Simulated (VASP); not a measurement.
# K3Ca (P4/mmm) in VASP: further runs

Runs on K3Ca. Level: r2SCAN. Tasks: single point.

All numbers are computed with VASP 6.6.1; they aren't measurements. Logs are shortened: lines on timing, memory, paths and dates and some standing lists are left out, and cuts for length are marked.

## Step 1: The cell of the first run

It takes space group P4/mmm (No. 123, tetragonal). The conventional cell has a = 6.134 Å, b = 6.134 Å, c = 6.721 Å, α = 90.00°, β = 90.00°, γ = 90.00°. K (site symmetry mmm) has 8 K at 4.34 to 4.55 Å and 4 Ca at 4.55 Å within 5.7 Å. K (site symmetry 4/mmm) has 4 Ca at 4.34 Å and 8 K at 4.55 Å within 5.7 Å. Ca (site symmetry 4/mmm) has 12 K at 4.34 to 4.55 Å within 5.7 Å.

## Step 2: Single point, r2SCAN

File POSCAR:

```
K3Ca
1.0
    6.1344031900      0.0000000000      0.0000000000
    0.0000000000      6.1344031900      0.0000000000
    0.0000000000      0.0000000000      6.7213593368
K Ca
3 1
Direct
    0.0000000000      0.5000000000      0.5000000000
    0.5000000000      0.0000000000      0.5000000000
    0.5000000000      0.5000000000      0.0000000000
    0.0000000000      0.0000000000      0.0000000000
```

File INCAR.step1:

```
ALGO = Normal
EDIFF = 1E-4
ENCUT = 520
GGA = PE
ISMEAR = 1
LASPH = T
LCHARG = F
LREAL = F
LWAVE = T
NBANDS = 26
NELM = 100
PREC = Accurate
SIGMA = 0.15
```

File INCAR.step2:

```
ALGO = Normal
EDIFF = 1E-6
ENCUT = 520
ISIF = 2
ISMEAR = 1
ISTART = 1
LASPH = T
LCHARG = F
LMIXTAU = T
LREAL = F
LWAVE = F
METAGGA = R2SCAN
NBANDS = 26
NELM = 100
PREC = Accurate
SIGMA = 0.15
```

File KPOINTS:

```
k-points
0
Gamma
  4 4 4
```

Potentials or basis: VASP PAW PBE potentials, release 64 (K_sv, Ca_sv).

Started as:

```bash
> cat potpaw_PBE.64/K_sv/POTCAR potpaw_PBE.64/Ca_sv/POTCAR > POTCAR
> cp INCAR.step1 INCAR
> mpirun -np 1 vasp_std > vasp.out
> cp INCAR.step2 INCAR
> mpirun -np 1 vasp_std > vasp.out
```

OUTCAR:

```text
EDIFF = 1E-6
   ENCUT = 520
   ISIF = 2
   ISMEAR = 1
   ISTART = 1
   LASPH = T
   LREAL = F
   METAGGA = R2SCAN
   NELM = 100
   PREC = Accurate

 ion  position               nearest neighbor table
   1  0.000  0.500  0.500-
   2  0.500  0.000  0.500-
   3  0.500  0.500  0.000-
   4  0.000  0.000  0.000-

  LATTYP: Found a simple tetragonal cell.
 ALAT       =     6.1344031900
 C/A-ratio  =     1.0956826815

  Lattice vectors:

 A1 = (   6.1344031900,   0.0000000000,   0.0000000000)
 A2 = (   0.0000000000,   6.1344031900,   0.0000000000)
 A3 = (   0.0000000000,   0.0000000000,   6.7213593368)

Analysis of symmetry for initial positions (statically):
=====================================================================
 Subroutine PRICEL returns:
 Original cell was already a primitive cell.

 Routine SETGRP: Setting up the symmetry group for a
 simple tetragonal supercell.

 Subroutine GETGRP returns: Found 16 space group operations
 (whereof 16 operations were pure point group operations)
 out of a pool of 16 trial point group operations.

The static configuration has the point symmetry D_4h.

Analysis of symmetry for dynamics (positions and initial velocities):
=====================================================================
 Subroutine PRICEL returns:
 Original cell was already a primitive cell.

 Routine SETGRP: Setting up the symmetry group for a
 simple tetragonal supercell.

 Subroutine GETGRP returns: Found 16 space group operations
 (whereof 16 operations were pure point group operations)
 out of a pool of 16 trial point group operations.

The dynamic configuration has the point symmetry D_4h.

 Subroutine INISYM returns: Found 16 space group operations
 (whereof 16 operations are pure point group operations),
 and found     1 'primitive' translations

----------------------------------------------------------------------------------------

                                     Primitive cell

  volume of cell :     252.9308

  direct lattice vectors                    reciprocal lattice vectors
     6.134403190  0.000000000  0.000000000     0.163015043  0.000000000  0.000000000
     0.000000000  6.134403190  0.000000000     0.000000000  0.163015043  0.000000000
     0.000000000  0.000000000  6.721359337     0.000000000  0.000000000  0.148779428

  length of vectors
     6.134403190  6.134403190  6.721359337     0.163015043  0.163015043  0.148779428

  position of ions in fractional coordinates (direct lattice)
     0.000000000  0.500000000  0.500000000
     0.500000000  0.000000000  0.500000000
     0.500000000  0.500000000  0.000000000
     0.000000000  0.000000000  0.000000000

  ion indices of the primitive-cell ions
   primitive index   ion index
                 1           1
                 2           2
                 3           3
                 4           4

----------------------------------------------------------------------------------------

 KPOINTS: k-points

Automatic generation of k-mesh.
 Grid dimensions read from file:
 generate k-points for:    4    4    4

 Generating k-lattice:

  Cartesian coordinates                     Fractional coordinates (reciprocal lattice)
     0.040753761  0.000000000  0.000000000     0.250000000  0.000000000  0.000000000
     0.000000000  0.040753761  0.000000000     0.000000000  0.250000000  0.000000000
     0.000000000  0.000000000  0.037194857     0.000000000  0.000000000  0.250000000

  Length of vectors
     0.040753761  0.040753761  0.037194857

  Shift w.r.t. Gamma in fractional coordinates (k-lattice)
     0.000000000  0.000000000  0.000000000

 Subroutine IBZKPT returns following result:
 ===========================================

 Found     18 irreducible k-points:

 Following reciprocal coordinates:
            Coordinates               Weight
  0.000000  0.000000  0.000000      1.000000
  0.250000  0.000000  0.000000      4.000000
  0.500000  0.000000  0.000000      2.000000
  0.250000  0.250000  0.000000      4.000000
  0.500000  0.250000  0.000000      4.000000
  0.500000  0.500000  0.000000      1.000000
[... 10 lines left out ...]
  0.500000  0.250000  0.500000      4.000000
  0.500000  0.500000  0.500000      1.000000
   k-points           NKPTS =     18   k-points in BZ     NKDIM =     18   number of bands    NBANDS=     26
   number of dos      NEDOS =    301   number of ions     NIONS =      4
   total plane-waves  NPLWV = 115200
   dimension x,y,z NGX =    48 NGY =   48 NGZ =   50
   dimension x,y,z NGXF=    96 NGYF=   96 NGZF=  100
   ions per type =               3   1
   NGX,Y,Z   is equivalent  to a cutoff of  13.01, 13.01, 12.37 a.u.
   NGXF,Y,Z  is equivalent  to a cutoff of  26.02, 26.02, 24.73 a.u.
 SYSTEM =  unknown system
   PREC   = accura    normal or accurate (medium, high low for compatibility)
   ISTART =      1    job   : 0-new  1-cont  2-samecut
   ICHARG =      0    charge: 1-file 2-atom 10-const
   ISPIN  =      1    spin polarized calculation?
   LNONCOLLINEAR =      F non collinear calculations
   LSORBIT =      F    spin-orbit coupling
   LASPH  =      T    aspherical Exc in radial PAW
   ENCUT  =  520.0 eV  38.22 Ry    6.18 a.u.  11.41 11.41 12.50*2*pi/ulx,y,z
   NELM   =    100;   NELMIN=  2; NELMDL=  0     # of ELM steps
   EDIFF  = 0.1E-05   stopping-criterion for ELM
   LREAL  =      F    real-space projection
   EDIFFG = 0.1E-04   stopping-criterion for IOM
   NSW    =      0    number of steps for IOM
   IBRION =     -1    ionic relax: 0-MD 1-quasi-New 2-CG
   NFREE  =      0    steps in history (QN), initial steepest desc. (CG)
   ISIF   =      2    stress and relaxation
   ISYM   =      2    0-nonsym 1-usesym 2-fastsym
   POTIM  = 0.5000    time-step for ionic-motion
   TEBEG  =    0.0;   TEEND  =   0.0 temperature during run
   PSTRESS=    0.0 pullay stress
   NELECT =      37.0000    total number of electrons
   NUPDOWN=      -1.0000    fix difference up-down
   EMIN   =  10.00;   EMAX   =-10.00  energy-range for DOS
   EFERMI =   0.00;   METHOD = LEGACY
   ISMEAR =     1;   SIGMA  =   0.15  broadening in eV -4-tet -1-fermi 0-gaus
   EFERMI_NEDOS =   21; number of points for ismear=-14 and -15
   IALGO  =     38    algorithm
   IMIX   =      4    mixing-type and parameters
     AMIX     =   0.40;   BMIX     =  1.00
     AMIX_MAG =   1.60;   BMIX_MAG =  1.00
  volume/ion in A,a.u.               =      63.23       426.72
  Fermi-wavevector in a.u.,A,eV,Ry     =   0.862597  1.630073 10.123746  0.744074
  Thomas-Fermi vector in A             =   1.980423
   LORBIT       =      0    0 simple, 1 ext, 2 COOP (PROOUT), +10 PAW based schemes
   METAGGA = R2SCAN    functional components
   LHFCALC =     F    Hartree Fock is set to
   AEXX    =    0.0000 exact exchange contribution
   IVDW    =     0    specifies the selected vdW correction
   LEPSILON=     F    determine dielectric tensor
   LRPA    =     F    only Hartree local field effects (RPA)
 non-spin polarized calculation
 Methfessel and Paxton  Order N= 1 SIGMA  =   0.15
  energy-cutoff  :      520.00
  volume of cell :      252.93
 maximum number of plane-waves:      6861
 NGX is ok and might be reduce to    48
   NGX = 23   NGY = 23   NGZ = 25

 number of electron      37.0000005 magnetization

 Free energy of the ion-electron system (eV)
  ---------------------------------------------------
  ext. energy  EPLUGINS =         0.00000000
  ---------------------------------------------------
  free energy    TOTEN  =       -24.38876592 eV

  energy without entropy =      -24.39022569  energy(sigma->0) =      -24.38925251

 E-fermi :   0.3145     XC(G=0):  -6.4770

 val. band max:        0.2605727847   @ k =   0.5000   0.5000   0.2500
 cond. band min:       0.3569008974   @ k =   0.2500   0.2500   0.2500
 fundamental gap:      0.0963281127
 Fermi energy:         0.3144915175

 k-point     1 :       0.0000    0.0000    0.0000
  band No.  band energies     occupation
      1     -44.9614      2.00000
      2     -33.0107      2.00000
      3     -33.0029      2.00000
      4     -32.9280      2.00000
      5     -25.0195      2.00000
      6     -25.0195      2.00000
[... 18 lines left out ...]
     25       1.8214     -0.00000
     26       1.8214     -0.00000

 k-point     2 :       0.2500    0.0000    0.0000
  band No.  band energies     occupation
      1     -44.9614      2.00000
      2     -33.0095      2.00000
      3     -33.0040      2.00000
      4     -32.9281      2.00000
      5     -25.0196      2.00000
      6     -25.0195      2.00000
[... 18 lines left out ...]
     25       1.9454     -0.00000
     26       2.2435     -0.00000

 k-point     3 :       0.5000    0.0000    0.0000
  band No.  band energies     occupation
      1     -44.9614      2.00000
      2     -33.0068      2.00000
      3     -33.0067      2.00000
      4     -32.9281      2.00000
      5     -25.0197      2.00000
      6     -25.0194      2.00000
[... 18 lines left out ...]
     25       2.0151     -0.00000
     26       2.0645     -0.00000

 k-point     4 :       0.2500    0.2500    0.0000
  band No.  band energies     occupation
      1     -44.9614      2.00000
      2     -33.0087      2.00000
      3     -33.0048      2.00000
      4     -32.9281      2.00000
      5     -25.0196      2.00000
      6     -25.0195      2.00000
[... 18 lines left out ...]
     25       2.1194     -0.00000
     26       2.2170     -0.00000

 k-point     5 :       0.5000    0.2500    0.0000
  band No.  band energies     occupation
      1     -44.9614      2.00000
      2     -33.0067      2.00000
      3     -33.0067      2.00000
      4     -32.9281      2.00000
      5     -25.0197      2.00000
      6     -25.0196      2.00000
[... 18 lines left out ...]
     25       1.9793     -0.00000
     26       2.2381     -0.00000

 k-point     6 :       0.5000    0.5000    0.0000
  band No.  band energies     occupation
      1     -44.9614      2.00000
      2     -33.0067      2.00000
      3     -33.0067      2.00000
      4     -32.9281      2.00000
      5     -25.0197      2.00000
      6     -25.0197      2.00000
[... 253 lines left out ...]
 k-point    15 :       0.5000    0.0000    0.5000
  band No.  band energies     occupation
      1     -44.9614      2.00000
      2     -33.0067      2.00000
      3     -33.0067      2.00000
      4     -32.9281      2.00000
      5     -25.0197      2.00000
      6     -25.0194      2.00000
[... 18 lines left out ...]
     25       2.2055     -0.00000
     26       2.2161     -0.00000

 k-point    16 :       0.2500    0.2500    0.5000
  band No.  band energies     occupation
      1     -44.9614      2.00000
      2     -33.0086      2.00000
      3     -33.0048      2.00000
      4     -32.9281      2.00000
      5     -25.0196      2.00000
      6     -25.0195      2.00000
[... 18 lines left out ...]
     25       2.1197     -0.00000
     26       2.2207     -0.00000

 k-point    17 :       0.5000    0.2500    0.5000
  band No.  band energies     occupation
      1     -44.9614      2.00000
      2     -33.0067      2.00000
      3     -33.0067      2.00000
      4     -32.9281      2.00000
      5     -25.0197      2.00000
      6     -25.0196      2.00000
[... 18 lines left out ...]
     25       2.1356     -0.00000
     26       2.2692     -0.00000

 k-point    18 :       0.5000    0.5000    0.5000
  band No.  band energies     occupation
      1     -44.9614      2.00000
      2     -33.0067      2.00000
      3     -33.0067      2.00000
      4     -32.9281      2.00000
      5     -25.0197      2.00000
      6     -25.0197      2.00000
[... 18 lines left out ...]
     25       2.1083     -0.00000
     26       2.2634     -0.00000

------------------------ aborting loop because EDIFF is reached ----------------------------------------

  FORCE on cell =-STRESS in cart. coord.  units (eV):
  Direction    XX          YY          ZZ          XY          YZ          ZX
  --------------------------------------------------------------------------------------
  -------------------------------------------------------------------------------------
  Total        0.3515748      0.3515748     -0.0233136      0.0000000      0.0000000     -0.0000000
  in kB        2.2270328      2.2270328     -0.1476790      0.0000000      0.0000000     -0.0000000
  external PRESSURE =       1.4354622 kB  Pullay stress =       0.0000000 kB

 VOLUME and BASIS-vectors are now :
 -----------------------------------------------------------------------------
  energy-cutoff  :      520.00
  volume of cell :      252.93
      direct lattice vectors                 reciprocal lattice vectors
     6.134403190  0.000000000  0.000000000     0.163015043  0.000000000  0.000000000
     0.000000000  6.134403190  0.000000000     0.000000000  0.163015043  0.000000000
     0.000000000  0.000000000  6.721359337     0.000000000  0.000000000  0.148779428

 POSITION                                       TOTAL-FORCE (eV/Angst)
 -----------------------------------------------------------------------------------
      0.00000      3.06720      3.36068         0.000000      0.000000      0.000000
      3.06720      0.00000      3.36068         0.000000      0.000000      0.000000
      3.06720      3.06720      0.00000         0.000000      0.000000      0.000000
      0.00000      0.00000      0.00000         0.000000      0.000000      0.000000
 -----------------------------------------------------------------------------------
    total drift:                                0.000000     -0.000000     -0.000000

  FREE ENERGIE OF THE ION-ELECTRON SYSTEM (eV)
  ---------------------------------------------------
  free  energy   TOTEN  =       -24.3887659164 eV

  energy  without entropy=      -24.3902256864  energy(sigma->0) =      -24.38925251
```

Run time: 8.9 min. Hardware: 1 thread of Intel Xeon Platinum 8259CL at 2.50GHz (Skylake/Cascade Lake), shared host; peak memory 0.43 GiB.

What came out:

```
Free energy            : -24.3888 eV
Pressure               : 0.1 GPa
Band gap on the k mesh : zero (an odd number of electrons rules out a gap without spin polarisation)
```

Caveat: the PAW data sets were made with another functional, which shifts forces and pressure a little.

## Step 3: Single point, r2SCAN

File POSCAR:

```
K3Ca
1.0
    6.5138508100      0.0000000000      0.0000000000
    0.0000000000      6.5138508100      0.0000000000
    0.0000000000      0.0000000000      5.9610962390
K Ca
3 1
Direct
    0.0000000000      0.5000000000      0.5000000000
    0.5000000000      0.0000000000      0.5000000000
    0.5000000000      0.5000000000      0.0000000000
    0.0000000000      0.0000000000      0.0000000000
```

File INCAR.step1:

```
SYSTEM = K3Ca
  ALGO = Normal
  EDIFF = 1E-4
  ENCUT = 520
  GGA = PE
  ISMEAR = 1
  LASPH = .True.
  LCHARG = .False.
  LREAL = .False.
  LWAVE = .True.
  NBANDS = 26
  NELM = 100
  PREC = Accurate
  SIGMA = 0.15
```

File INCAR.step2:

```
SYSTEM = K3Ca
  ALGO = Normal
  EDIFF = 1E-6
  ENCUT = 520
  ISIF = 2
  ISMEAR = 1
  ISTART = 1
  LASPH = .True.
  LCHARG = .True.
  LELF = .True.
  LMIXTAU = .True.
  LREAL = .False.
  LVHAR = .True.
  LWAVE = .False.
  METAGGA = R2SCAN
  NBANDS = 26
  NELM = 100
  PREC = Accurate
  SIGMA = 0.15
```

File KPOINTS:

```
k-points
0
Gamma
  4 4 4
  0 0 0
```

Potentials or basis: VASP PAW PBE potentials, release 64 (K_sv, Ca_sv).

Started as:

```bash
> cat potpaw_PBE.64/K_sv/POTCAR potpaw_PBE.64/Ca_sv/POTCAR > POTCAR
> cp INCAR.step1 INCAR
> mpirun -np 1 vasp_std > vasp.out
> cp INCAR.step2 INCAR
> mpirun -np 1 vasp_std > vasp.out
```

It took 10 min on 1 thread of Intel Xeon Platinum 8259CL at 2.50GHz (Skylake/Cascade Lake), shared host; peak memory 0.42 GiB.

Results (log left out):

- Free energy: -24.4022 eV
- Pressure: 0.1 GPa
- Band gap on the k mesh: zero (an odd number of electrons rules out a gap without spin polarisation)

Stress tensor (GPa, compression positive):
```
0.22 0.00 0.00
0.00 0.22 0.00
0.00 0.00 0.01
```

Levels at points of the mesh, in eV from the Fermi level:
```csv
k point,band 14,band 15,band 16,band 17,band 18,band 19,band 20,band 21,band 22,band 23
"(0.00, 0.00, 0.00)",-15.95,-15.94,-15.94,-2.85,0.42,0.44,0.78,1.03,1.03,1.31
"(0.50, 0.00, 0.00)",-15.96,-15.96,-15.95,-2.08,-1.45,0.74,1.09,1.23,1.39,1.41
"(0.50, 0.50, 0.00)",-15.96,-15.96,-15.93,-1.44,-0.67,-0.67,-0.41,1.38,1.48,1.48
"(0.00, 0.00, 0.50)",-15.96,-15.95,-15.95,-1.86,-1.31,0.81,1.13,1.13,1.35,1.35
"(0.50, 0.00, 0.50)",-15.96,-15.96,-15.94,-1.23,-0.56,-0.49,-0.26,1.24,1.30,1.40
"(0.50, 0.50, 0.50)",-15.94,-15.94,-15.93,-0.79,0.13,0.22,0.22,0.27,0.27,0.29
```

Caveat: the PAW data sets were made with another functional, which shifts forces and pressure a little.

The gap in the log of VASP goes by the Fermi energy; the results here count the filled bands.